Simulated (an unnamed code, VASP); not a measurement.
# Cross-check of GaS between VASP and the unnamed code, part 2 of 2

Wanted: the spread between two codes on one cell, functional and k mesh. The cell is taken from a series of runs on this material, whose earlier steps may have relaxed, scaled, displaced or heated it; both programs get it as it stands.

VASP 6.6.1 and the unnamed code.

So far: The structure; the unnamed code: dielectric response, PBEsol.

### Step 3. VASP: dielectric response, PBEsol

Level of this step: PBEsol; plane waves and PAW (Ga_d, S) (VASP).

The same cell, functional and mesh now go to VASP, with its own data sets.

Lines of VASP's logs that name or quote its potential files are left out.

Contents of INCAR:

```
SYSTEM = GaS
PREC = Accurate
ENCUT = 400
EDIFF = 1E-08
NELM = 120
ISMEAR = 0
SIGMA = 0.01
LREAL = .FALSE.
ALGO = Normal
GGA = PS
NBANDS = 47
LORBIT = 11
LWAVE = .FALSE.
LCHARG = .FALSE.
ISIF = 2
LEPSILON = .TRUE.
LASPH = .TRUE.
GGA_COMPAT = .FALSE.
EFERMI = MIDGAP
KPAR = 2
```

Contents of POSCAR:

```
GaS
1.0
    3.5692387397      0.0000000000      0.0000000000
   -1.7846193699      3.0910514208      0.0000000000
    0.0000000000      0.0000000000     16.0160333823
Ga S
4 4
Direct
    0.3333333333      0.6666666667      0.1739153301
    0.6666666667      0.3333333333      0.6739153301
    0.3333333333      0.6666666667      0.3260846699
    0.6666666667      0.3333333333      0.8260846699
    0.3333333333      0.6666666667      0.6060995260
    0.6666666667      0.3333333333      0.1060995260
    0.3333333333      0.6666666667      0.8939004740
    0.6666666667      0.3333333333      0.3939004740
```

Contents of KPOINTS:

```
Automatic mesh
0
Gamma
7 7 2
0 0 0
```

The projector-augmented-wave data sets are Ga_d and S (PBE family, release 64).

Started as:

```console
> mpirun -np 2 vasp_std
```

Numbers of over 12 decimals in the logs are rounded to 6 here.

What it wrote:

```text
[banner, memory and clock lines left out]
running    2 mpi-ranks, on    1 nodes
 distrk:  each k-point on    1 cores,    2 groups
 distr:  one band on    1 cores,    1 groups

 POSCAR found type information on POSCAR GaS
 POSCAR found :  2 types and       8 ions
|                                                                             |
|               ----> ADVICE to this user running VASP <----                  |
|                                                                             |
|     You enforced a specific xc type in the INCAR file but a different       |
|     [... a line on the potential file left out ...]
|     I HOPE YOU KNOW WHAT YOU ARE DOING!                                     |
|                                                                             |

 LDA part: xc-table for (Slater+PW92), standard interpolation
 POSCAR, INCAR and KPOINTS ok, starting setup
 FFT: planning ... GRIDC
 FFT: planning ... GRID_SOFT
 FFT: planning ... GRID
 WAVECAR not read
 entering main loop
       N       E                     dE             d eps       ncg     rms          rms(c)
DAV:   1     0.680706686472E+03    0.68071E+03   -0.30327E+04  1637   0.203E+03
DAV:   2     0.776336422524E+02   -0.60307E+03   -0.58112E+03  1665   0.560E+02
DAV:   3    -0.295025893996E+02   -0.10714E+03   -0.10339E+03  1776   0.167E+02
DAV:   4    -0.369108777933E+02   -0.74083E+01   -0.73631E+01  1984   0.471E+01
DAV:   5    -0.371316810860E+02   -0.22080E+00   -0.22056E+00  2073   0.792E+00    0.131E+01
DAV:   6    -0.362832115434E+02    0.84847E+00   -0.14902E+00  2204   0.191E+01    0.841E+00
DAV:   7    -0.361922289632E+02    0.90983E-01   -0.12033E+00  1837   0.592E+00    0.109E+00
DAV:   8    -0.361819082185E+02    0.10321E-01   -0.24956E-01  1969   0.494E+00    0.131E+00
DAV:   9    -0.361832229422E+02   -0.13147E-02   -0.24912E-02  1939   0.107E+00    0.250E-01
DAV:  10    -0.361824125274E+02    0.81041E-03   -0.33982E-03  2108   0.432E-01    0.269E-01
DAV:  11    -0.361826997964E+02   -0.28727E-03   -0.28825E-03  1775   0.272E-01    0.886E-02
DAV:  12    -0.361826226857E+02    0.77111E-04   -0.38278E-04  1915   0.166E-01    0.202E-02
DAV:  13    -0.361826425314E+02   -0.19846E-04   -0.96224E-05  1899   0.538E-02    0.215E-02
DAV:  14    -0.361826409828E+02    0.15486E-05   -0.27982E-05  1851   0.459E-02    0.970E-03
DAV:  15    -0.361826413697E+02   -0.38686E-06   -0.39456E-06  2019   0.116E-02    0.381E-03
DAV:  16    -0.361826415595E+02   -0.18985E-06   -0.51653E-07  1966   0.345E-03    0.192E-03
DAV:  17    -0.361826416439E+02   -0.84425E-07   -0.86572E-08  1721   0.177E-03    0.155E-03
DAV:  18    -0.361826416400E+02    0.39272E-08   -0.28682E-08  1436   0.692E-04
   1 F= -.36182642E+02 E0= -.36182642E+02  d E =0.000000E+00
 Linear response reoptimize wavefunctions to high precision
DAV:   1    -0.361826415976E+02    0.42415E-07   -0.97567E-09  1315   0.531E-04
DAV:   2    -0.361826415978E+02   -0.21646E-09   -0.11905E-09  1011   0.210E-04
DAV:   3    -0.361826415977E+02    0.85493E-10   -0.29065E-10  1060   0.120E-04
 Linear response G [H, r] |phi>, progress :
  Direction:   1
       N       E                     dE             d eps       ncg     rms
RMM:   1    -0.158341320972E+03   -0.15834E+03    0.81817E+02  1704   0.317E+02
RMM:   2    -0.172892247790E+03   -0.14551E+02   -0.39638E+02  2873   0.663E+01
RMM:   3    -0.185752309628E+03   -0.12860E+02   -0.73944E+01  3094   0.214E+01
RMM:   4    -0.186722625549E+03   -0.97032E+00   -0.47834E+00  3116   0.689E+00
RMM:   5    -0.186764129510E+03   -0.41504E-01   -0.54525E-01  3067   0.228E+00
RMM:   6    -0.186772516954E+03   -0.83874E-02   -0.11809E-01  3131   0.885E-01
RMM:   7    -0.186774204878E+03   -0.16879E-02   -0.22103E-02  3254   0.333E-01
RMM:   8    -0.186774647740E+03   -0.44286E-03   -0.61847E-03  3337   0.145E-01
RMM:   9    -0.186774760214E+03   -0.11247E-03   -0.14912E-03  3436   0.666E-02
RMM:  10    -0.186774795639E+03   -0.35425E-04   -0.62690E-04  3560   0.363E-02
RMM:  11    -0.186774802545E+03   -0.69062E-05   -0.26434E-04  3625   0.232E-02
RMM:  12    -0.186774806913E+03   -0.43681E-05   -0.18515E-04  3655   0.177E-02
RMM:  13    -0.186774807485E+03   -0.57202E-06   -0.18125E-04  3627   0.152E-02
RMM:  14    -0.186774806938E+03    0.54734E-06   -0.14651E-04  3603   0.141E-02
RMM:  15    -0.186774805461E+03    0.14769E-05   -0.14415E-04  3543   0.137E-02
RMM:  16    -0.186774805114E+03    0.34741E-06   -0.13371E-04  3457   0.134E-02
RMM:  17    -0.186774804512E+03    0.60149E-06   -0.13079E-04  3435   0.134E-02
 Linear response G [H, r] |phi>, progress :
  Direction:   2
       N       E                     dE             d eps       ncg     rms
RMM:   1    -0.152210538589E+03   -0.15221E+03    0.73502E+02  1748   0.312E+02
RMM:   2    -0.194739146324E+03   -0.42529E+02   -0.32676E+02  2871   0.636E+01
[...]
RMM:   4    -0.287066706756E+01   -0.33100E-02   -0.88852E-03  3004   0.227E-01
RMM:   5    -0.287093070400E+01   -0.26364E-03   -0.14330E-03  3061   0.732E-02
RMM:   6    -0.287098564095E+01   -0.54937E-04   -0.27491E-04  3074   0.273E-02
RMM:   7    -0.287099566005E+01   -0.10019E-04   -0.42700E-05  3093   0.103E-02
RMM:   8    -0.287099727251E+01   -0.16125E-05   -0.93013E-06  3094   0.435E-03
RMM:   9    -0.287099743210E+01   -0.15959E-06   -0.38778E-06  3113   0.208E-03
[...]
RMM:   8    -0.298828858568E+01   -0.14804E-05   -0.11547E-05  3097   0.442E-03
RMM:   9    -0.298828894990E+01   -0.36422E-06   -0.33792E-06  3045   0.212E-03
RMM:  10    -0.298828908796E+01   -0.13806E-06   -0.16842E-06  2890   0.114E-03
RMM:  11    -0.298828908831E+01   -0.35225E-09   -0.14584E-06  2731   0.822E-04
RMM:  12    -0.298828910413E+01   -0.15817E-07   -0.25036E-06  2507   0.729E-04
RMM:  13    -0.298828910499E+01   -0.85560E-09   -0.82602E-06  2330   0.702E-04
RMM:  14    -0.298828910296E+01    0.20302E-08   -0.29870E-06  2300   0.697E-04
RMM:  15    -0.298828910701E+01   -0.40558E-08   -0.88991E-06  2285   0.696E-04
 change of polarisation eV/A/(eV/A) component  3 :     0.000    -0.000     5.977
 dielectric tensor                  component  3 :     0.000    -0.000     7.120
 Linear response to external field, progress :
  Direction:   1
       N       E                     dE             d eps       ncg     rms          rms(c)
RMM:   1    -0.449696037214E+00   -0.44970E+00    0.15035E+01  3376   0.109E+01
RMM:   2    -0.320166335211E+01   -0.27520E+01   -0.14801E+00  5982   0.273E+00    0.327E+00
RMM:   3    -0.305827169714E+01    0.14339E+00   -0.27566E-01  5669   0.160E+00    0.178E+00
RMM:   4    -0.316655102208E+01   -0.10828E+00   -0.31182E-01  5926   0.174E+00    0.405E-01
RMM:   5    -0.317758582966E+01   -0.11035E-01   -0.38971E-02  5917   0.635E-01    0.294E-01
RMM:   6    -0.319941679242E+01   -0.21831E-01   -0.70849E-03  5646   0.304E-01    0.631E-02
RMM:   7    -0.320036888140E+01   -0.95209E-03   -0.10523E-03  6152   0.114E-01    0.459E-02
RMM:   8    -0.320337290186E+01   -0.30040E-02   -0.11191E-04  6054   0.396E-02    0.382E-02
RMM:   9    -0.320239649747E+01    0.97640E-03   -0.15449E-04  6269   0.347E-02    0.680E-03
RMM:  10    -0.320228987300E+01    0.10662E-03   -0.11643E-05  6278   0.119E-02    0.252E-03
RMM:  11    -0.320227668283E+01    0.13190E-04   -0.11293E-05  6153   0.357E-03    0.129E-03
RMM:  12    -0.320224423271E+01    0.32450E-04   -0.21807E-06  6127   0.201E-03    0.447E-04
RMM:  13    -0.320224631941E+01   -0.20867E-05   -0.22454E-06  6129   0.108E-03    0.142E-04
RMM:  14    -0.320224361915E+01    0.27003E-05   -0.66511E-07  6219   0.821E-04    0.789E-05
RMM:  15    -0.320224601634E+01   -0.23972E-05    0.21896E-06  5751   0.741E-04    0.248E-05
RMM:  16    -0.320224575753E+01    0.25882E-06    0.19170E-06  5191   0.708E-04    0.652E-06
 change of polarisation eV/A/(eV/A) component  1 :     5.930    -1.070    -0.000
 dielectric tensor                  component  1 :     7.073    -1.095    -0.000
 Linear response to external field, progress :
  Direction:   2
       N       E                     dE             d eps       ncg     rms          rms(c)
RMM:   1    -0.465856897167E+00   -0.46586E+00    0.14874E+01  3406   0.108E+01
RMM:   2    -0.320574433216E+01   -0.27399E+01   -0.13835E+00  6002   0.268E+00    0.327E+00
RMM:   3    -0.305776773751E+01    0.14798E+00   -0.28722E-01  5675   0.161E+00    0.178E+00
RMM:   4    -0.316740478369E+01   -0.10964E+00   -0.32231E-01  5931   0.174E+00    0.403E-01
RMM:   5    -0.317499000955E+01   -0.75852E-02   -0.29186E-02  5823   0.592E-01    0.222E-01
RMM:   6    -0.320007347144E+01   -0.25083E-01   -0.41563E-03  5755   0.259E-01    0.569E-02
RMM:   7    -0.320043939769E+01   -0.36593E-03   -0.95975E-04  6141   0.106E-01    0.307E-02
RMM:   8    -0.320234530027E+01   -0.19059E-02   -0.10813E-04  5917   0.367E-02    0.137E-02
RMM:   9    -0.320233891778E+01    0.63825E-05   -0.27160E-05  6257   0.152E-02    0.369E-03
RMM:  10    -0.320225900167E+01    0.79916E-04   -0.40525E-06  5995   0.611E-03    0.104E-03
RMM:  11    -0.320226677423E+01   -0.77726E-05   -0.31194E-06  6206   0.244E-03    0.386E-04
RMM:  12    -0.320225660879E+01    0.10165E-04   -0.76417E-07  6210   0.139E-03    0.210E-04
RMM:  13    -0.320225098489E+01    0.56239E-05    0.63187E-07  6218   0.937E-04    0.792E-05
RMM:  14    -0.320225069984E+01    0.28505E-06    0.58850E-06  6248   0.761E-04    0.590E-05
RMM:  15    -0.320225176431E+01   -0.10645E-05    0.51883E-06  5803   0.724E-04    0.254E-05
RMM:  16    -0.320225146298E+01    0.30133E-06    0.79668E-06  4995   0.701E-04    0.711E-06
 change of polarisation eV/A/(eV/A) component  2 :    -1.065     5.930    -0.000
 dielectric tensor                  component  2 :    -1.091     7.073    -0.000
 Linear response to external field, progress :
  Direction:   3
       N       E                     dE             d eps       ncg     rms          rms(c)
RMM:   1    -0.598148392676E+00   -0.59815E+00    0.11571E+01  1732   0.102E+01
RMM:   2    -0.293226922091E+01   -0.23341E+01   -0.19904E+00  3022   0.270E+00    0.387E+00
RMM:   3    -0.210466874737E+01    0.82760E+00   -0.13253E+00  2782   0.258E+00    0.140E+00
RMM:   4    -0.200140042194E+01    0.10327E+00   -0.38493E-01  2844   0.144E+00    0.886E-01
RMM:   5    -0.201761588786E+01   -0.16215E-01   -0.87524E-02  2965   0.991E-01    0.336E-01
RMM:   6    -0.202491757173E+01   -0.73017E-02   -0.13272E-02  3060   0.317E-01    0.266E-01
RMM:   7    -0.203016838330E+01   -0.52508E-02   -0.63665E-04  2828   0.126E-01    0.132E-01
RMM:   8    -0.204178235094E+01   -0.11614E-01   -0.17570E-03  2893   0.128E-01    0.237E-02
RMM:   9    -0.204223843733E+01   -0.45609E-03   -0.89360E-05  2797   0.419E-02    0.975E-03
RMM:  10    -0.204235735285E+01   -0.11892E-03   -0.18450E-04  2979   0.132E-02    0.419E-03
RMM:  11    -0.204260573199E+01   -0.24838E-03   -0.24423E-04  2909   0.740E-03    0.247E-03
RMM:  12    -0.204259632826E+01    0.94037E-05   -0.15957E-04  2810   0.334E-03    0.107E-03
RMM:  13    -0.204264202228E+01   -0.45694E-04   -0.33202E-04  2875   0.184E-03    0.827E-04
RMM:  14    -0.204263820341E+01    0.38189E-05   -0.30304E-04  3013   0.106E-03    0.182E-04
RMM:  15    -0.204266260644E+01   -0.24403E-04   -0.46919E-04  3121   0.590E-04    0.104E-04
RMM:  16    -0.204264689890E+01    0.15708E-04   -0.32671E-04  3012   0.523E-04    0.395E-05
RMM:  17    -0.204265565310E+01   -0.87542E-05   -0.40339E-04  2484   0.478E-04    0.130E-05
RMM:  18    -0.204265357760E+01    0.20755E-05   -0.40251E-04  2557   0.479E-04    0.141E-05
RMM:  19    -0.204265414212E+01   -0.56452E-06   -0.39419E-04  2357   0.471E-04    0.120E-05
RMM:  20    -0.204265352746E+01    0.61466E-06   -0.36809E-04  2290   0.469E-04    0.544E-06
 change of polarisation eV/A/(eV/A) component  3 :     0.000     0.000     3.769
 dielectric tensor                  component  3 :     0.000     0.000     4.860
 Born effective charges drift removed
```

From OUTCAR (step 3):

```text
ion  position               nearest neighbor table
   1  0.333  0.667  0.174-   6 2.33   6 2.33   6 2.33   3 2.44
   2  0.667  0.333  0.674-   5 2.33   5 2.33   5 2.33   4 2.44
   3  0.333  0.667  0.326-   8 2.33   8 2.33   8 2.33   1 2.44
   4  0.667  0.333  0.826-   7 2.33   7 2.33   7 2.33   2 2.44
   5  0.333  0.667  0.606-   2 2.33   2 2.33   2 2.33
   6  0.667  0.333  0.106-   1 2.33   1 2.33   1 2.33
   7  0.333  0.667  0.894-   4 2.33   4 2.33   4 2.33
   8  0.667  0.333  0.394-   3 2.33   3 2.33   3 2.33

  LATTYP: Found a hexagonal cell.
 ALAT       =     3.5692387397
 C/A-ratio  =     4.4872407116

 Subroutine GETGRP returns: Found 24 space group operations
 (whereof 12 operations were pure point group operations)

The static configuration has the point symmetry D_3d.
 The point group associated with its full space group is D_6h.

 Found     16 irreducible k-points:

   k-points           NKPTS =     16   k-points in BZ     NKDIM =     16   number of bands    NBANDS=     47

   dimension x,y,z NGX =    24 NGY =   24 NGZ =  108
   dimension x,y,z NGXF=    48 NGYF=   48 NGZF=  216

   ENCUT  =  400.0 eV  29.40 Ry    5.42 a.u.   5.82  5.82 26.12*2*pi/ulx,y,z

   NELECT =      76.0000    total number of electrons

 k-points in reciprocal lattice and weights: Automatic mesh
   0.00000000  0.00000000  0.00000000       0.010
   0.14285714 -0.00000000  0.00000000       0.061
   0.28571429 -0.00000000  0.00000000       0.061
   0.42857143  0.00000000  0.00000000       0.061
   0.14285714  0.14285714  0.00000000       0.061
   0.28571429  0.14285714  0.00000000       0.122
   0.42857143  0.14285714  0.00000000       0.061
   0.28571429  0.28571429  0.00000000       0.061
   0.00000000  0.00000000  0.50000000       0.010
[...]
0.42857143  0.14285714  0.50000000       0.061
   0.28571429  0.28571429  0.50000000       0.061

 average (electrostatic) potential at core
       1 -66.3779       2 -66.3779       3 -66.3779       4 -66.3779       5 -87.9493
       6 -87.9493       7 -87.9493       8 -87.9493

  Total       -0.3399392     -0.3399392     -0.2840973      0.0000000      0.0000000     -0.0000000
  in kB       -3.0823008     -3.0823008     -2.5759703      0.0000000      0.0000000     -0.0000000
  external PRESSURE =      -2.9135240 kB  Pullay stress =       0.0000000 kB

  energy-cutoff  :      400.00
  volume of cell :      176.70
      direct lattice vectors                 reciprocal lattice vectors
     3.569238740  0.000000000  0.000000000     0.280171788  0.161757257  0.000000000
    -1.784619370  3.091051421  0.000000000     0.000000000  0.323514515  0.000000000
     0.000000000  0.000000000 16.016033382     0.000000000  0.000000000  0.062437432

 POSITION                                       TOTAL-FORCE (eV/Angst)
 -----------------------------------------------------------------------------------
     -0.00000      2.06070      2.78543        -0.000000     -0.000000      0.005219
      1.78462      1.03035     10.79345         0.000000     -0.000000      0.005219
     -0.00000      2.06070      5.22258        -0.000000      0.000000     -0.005219
      1.78462      1.03035     13.23060         0.000000      0.000000     -0.005219
     -0.00000      2.06070      9.70731        -0.000000      0.000000      0.003186
      1.78462      1.03035      1.69929         0.000000     -0.000000      0.003186
     -0.00000      2.06070     14.31674         0.000000      0.000000     -0.003186
      1.78462      1.03035      6.30872         0.000000     -0.000000     -0.003186
 -----------------------------------------------------------------------------------
    total drift:                               -0.000000      0.000000      0.000000

 MACROSCOPIC STATIC DIELECTRIC TENSOR (including local field effects in DFT)
 ------------------------------------------------------
           7.072691    -0.000000    -0.000000
          -0.000000     7.072691     0.000000
           0.000000     0.000000     4.859868
 ------------------------------------------------------

 PIEZOELECTRIC TENSOR (including local field effects)  for field in x, y, z        (C/m^2)
          XX          YY          ZZ          XY          YZ          ZX
  --------------------------------------------------------------------------------
  x     0.00000     0.00000     0.00000     0.00000     0.00000     0.00000
  y     0.00000     0.00000     0.00000     0.00000     0.00000     0.00000
  z     0.00000     0.00000     0.00000     0.00000     0.00000     0.00000

 BORN EFFECTIVE CHARGES (including local field effects) (in |e|, cummulative output)
 ---------------------------------------------------------------------------------
 ion    1
    1     2.27783    -0.00000     0.00000
    2    -0.00000     2.27783     0.00000
    3    -0.00000    -0.00000     0.87164
 ion    2
    1     2.27783    -0.00000     0.00000
    2    -0.00000     2.27783     0.00000
    3     0.00000     0.00000     0.87164
 ion    3
    1     2.27783    -0.00000    -0.00000
    2    -0.00000     2.27783     0.00000
    3    -0.00000    -0.00000     0.87164
 ion    4
    1     2.27783    -0.00000     0.00000
    2    -0.00000     2.27783     0.00000
    3     0.00000    -0.00000     0.87164
 ion    5
    1    -2.27783     0.00000     0.00000
    2     0.00000    -2.27783    -0.00000
    3     0.00000    -0.00000    -0.87164
 ion    6
    1    -2.27783     0.00000    -0.00000
    2     0.00000    -2.27783     0.00000
    3    -0.00000     0.00000    -0.87164
 ion    7
    1    -2.27783     0.00000     0.00000
    2     0.00000    -2.27783     0.00000
    3     0.00000     0.00000    -0.87164
 ion    8
    1    -2.27783     0.00000     0.00000
    2     0.00000    -2.27783    -0.00000
    3     0.00000    -0.00000    -0.87164
```

The dielectric response converges more slowly with the mesh than energies do, so tensor and charges may still move on a finer one.

### Step 4. Comparison

Known differences besides the potentials themselves: fixed occupations in the unnamed code, narrow Gaussian smearing in VASP; VASP's response is taken on the typed mesh, the unnamed code refines its own for the field response alone; the cutoff is 420 eV in the unnamed code and 400 eV in VASP; the unnamed code makes its cores anew for this functional, VASP keeps those of its PBE data sets. Total energies have different zeros and are not compared.

Compared:

```
quantity  unnamed  VASP  difference
   ε∞ xx    6.90  7.07     -2.45 %
   ε∞ yy    6.90  7.07     -2.45 %
   ε∞ zz    4.82  4.86     -0.78 %
```

### Step 5. What came out

* difference in ε∞ xx (dielectric response, PBEsol): -2.4 %

The difference in ε∞ xx is -2.4 % (dielectric response, PBEsol), within the 5 % picked in this series as the mark of a large difference. How closely two codes agree says nothing of how well the functional describes the real material.

[Lines on the potential files, build, host, timing and source positions are cut from VASP's logs without a mark.]

[Logs are printed without paths, hosts, clocks, repeated set-up lines and the standing remarks that a program may print on its own settings, such as how far it seeks lower states.]

[Hosts, paths, dates, database ids (printed as entryN), source tags and the programs' standing remarks are cut or masked in the printed files.]

[VASP runs that did not converge can be left out without a line of their own.]
